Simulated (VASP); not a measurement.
# HfTaNO3 under changes of volume

One of the cells (10.427 Å³/atom); the others are scaled copies at fixed shape and fractional positions:

```
CELL_PARAMETERS angstrom
3.47993 0.00000 0.00000
0.00000 3.51299 0.00000
0.00000 0.00000 5.11739
ATOMIC_POSITIONS crystal
Ta 0.50000 0.50000 0.76063
Hf 0.00000 0.00000 0.24162
O 0.00000 0.50000 0.04960
O 0.50000 0.00000 0.44750
O 0.00000 0.50000 0.56315
N 0.50000 0.00000 0.93749
```

The cell comes from a database or a generator and needn't be the stable form of this composition.

- Program: VASP 6.6.1
- Functional: LDA
- Potentials or basis: VASP PAW LDA potentials, release 64 (Ta_pv, Hf_pv, O, N)
- Cutoff: 520 eV
- k mesh: 8 × 8 × 4
- Occupations: gaussian, width 0.02 eV
- Spin: no spin polarisation

```tsv
volume (Å³/atom)	energy over the lowest point (meV/atom)	pressure (GPa)	gap on the mesh (eV)	largest force (eV/Å)
10.010	?	?	?	?
10.218	4.90	6.8	1.84	0.178
10.427	0.00	0.4	1.81	0.016
10.635	3.03	-5.4	1.78	0.146
10.844	13.20	-10.6	1.75	0.290
```

Q: What does the run at 10.010 Å³/atom give?

A: Energy over the lowest point 18.60 meV/atom; pressure 13.9 GPa; gap on the mesh 1.87 eV; largest force 0.361 eV/Å.

Worked out: A Birch-Murnaghan fit of order 2 (a polynomial in V^(-2/3)) to the other rows has its minimum at 10.45 Å³/atom with B0 = V·E''(V) = 301 GPa at fixed shape and positions, which overstates the stiffness. It gives 18.46 meV/atom at 10.010 Å³/atom, against the run's 18.60, and -dE/dV = 14.0 GPa, against 13.9. A straight line through the other rows of the gap, of slope -1.51 eV per unit of ln V, extrapolates to 1.87 eV, against the run's 1.87.

Energies are extrapolated to zero smearing.

Caveats: spin-orbit coupling is left out, which moves the levels of the heavy elements.

A mesh can miss the band edges.

Time and hardware: 5 timed runs behind this (LDA equation of state; inputs of 6 atoms) needed 48 to 51 s of wall time each (median 50 s), on 2 MPI ranks of AMD EPYC 9R14 (Zen 4). Launch command: `mpirun -np 2 vasp_std > vasp.out`. The hosts were shared, so the times are rough.
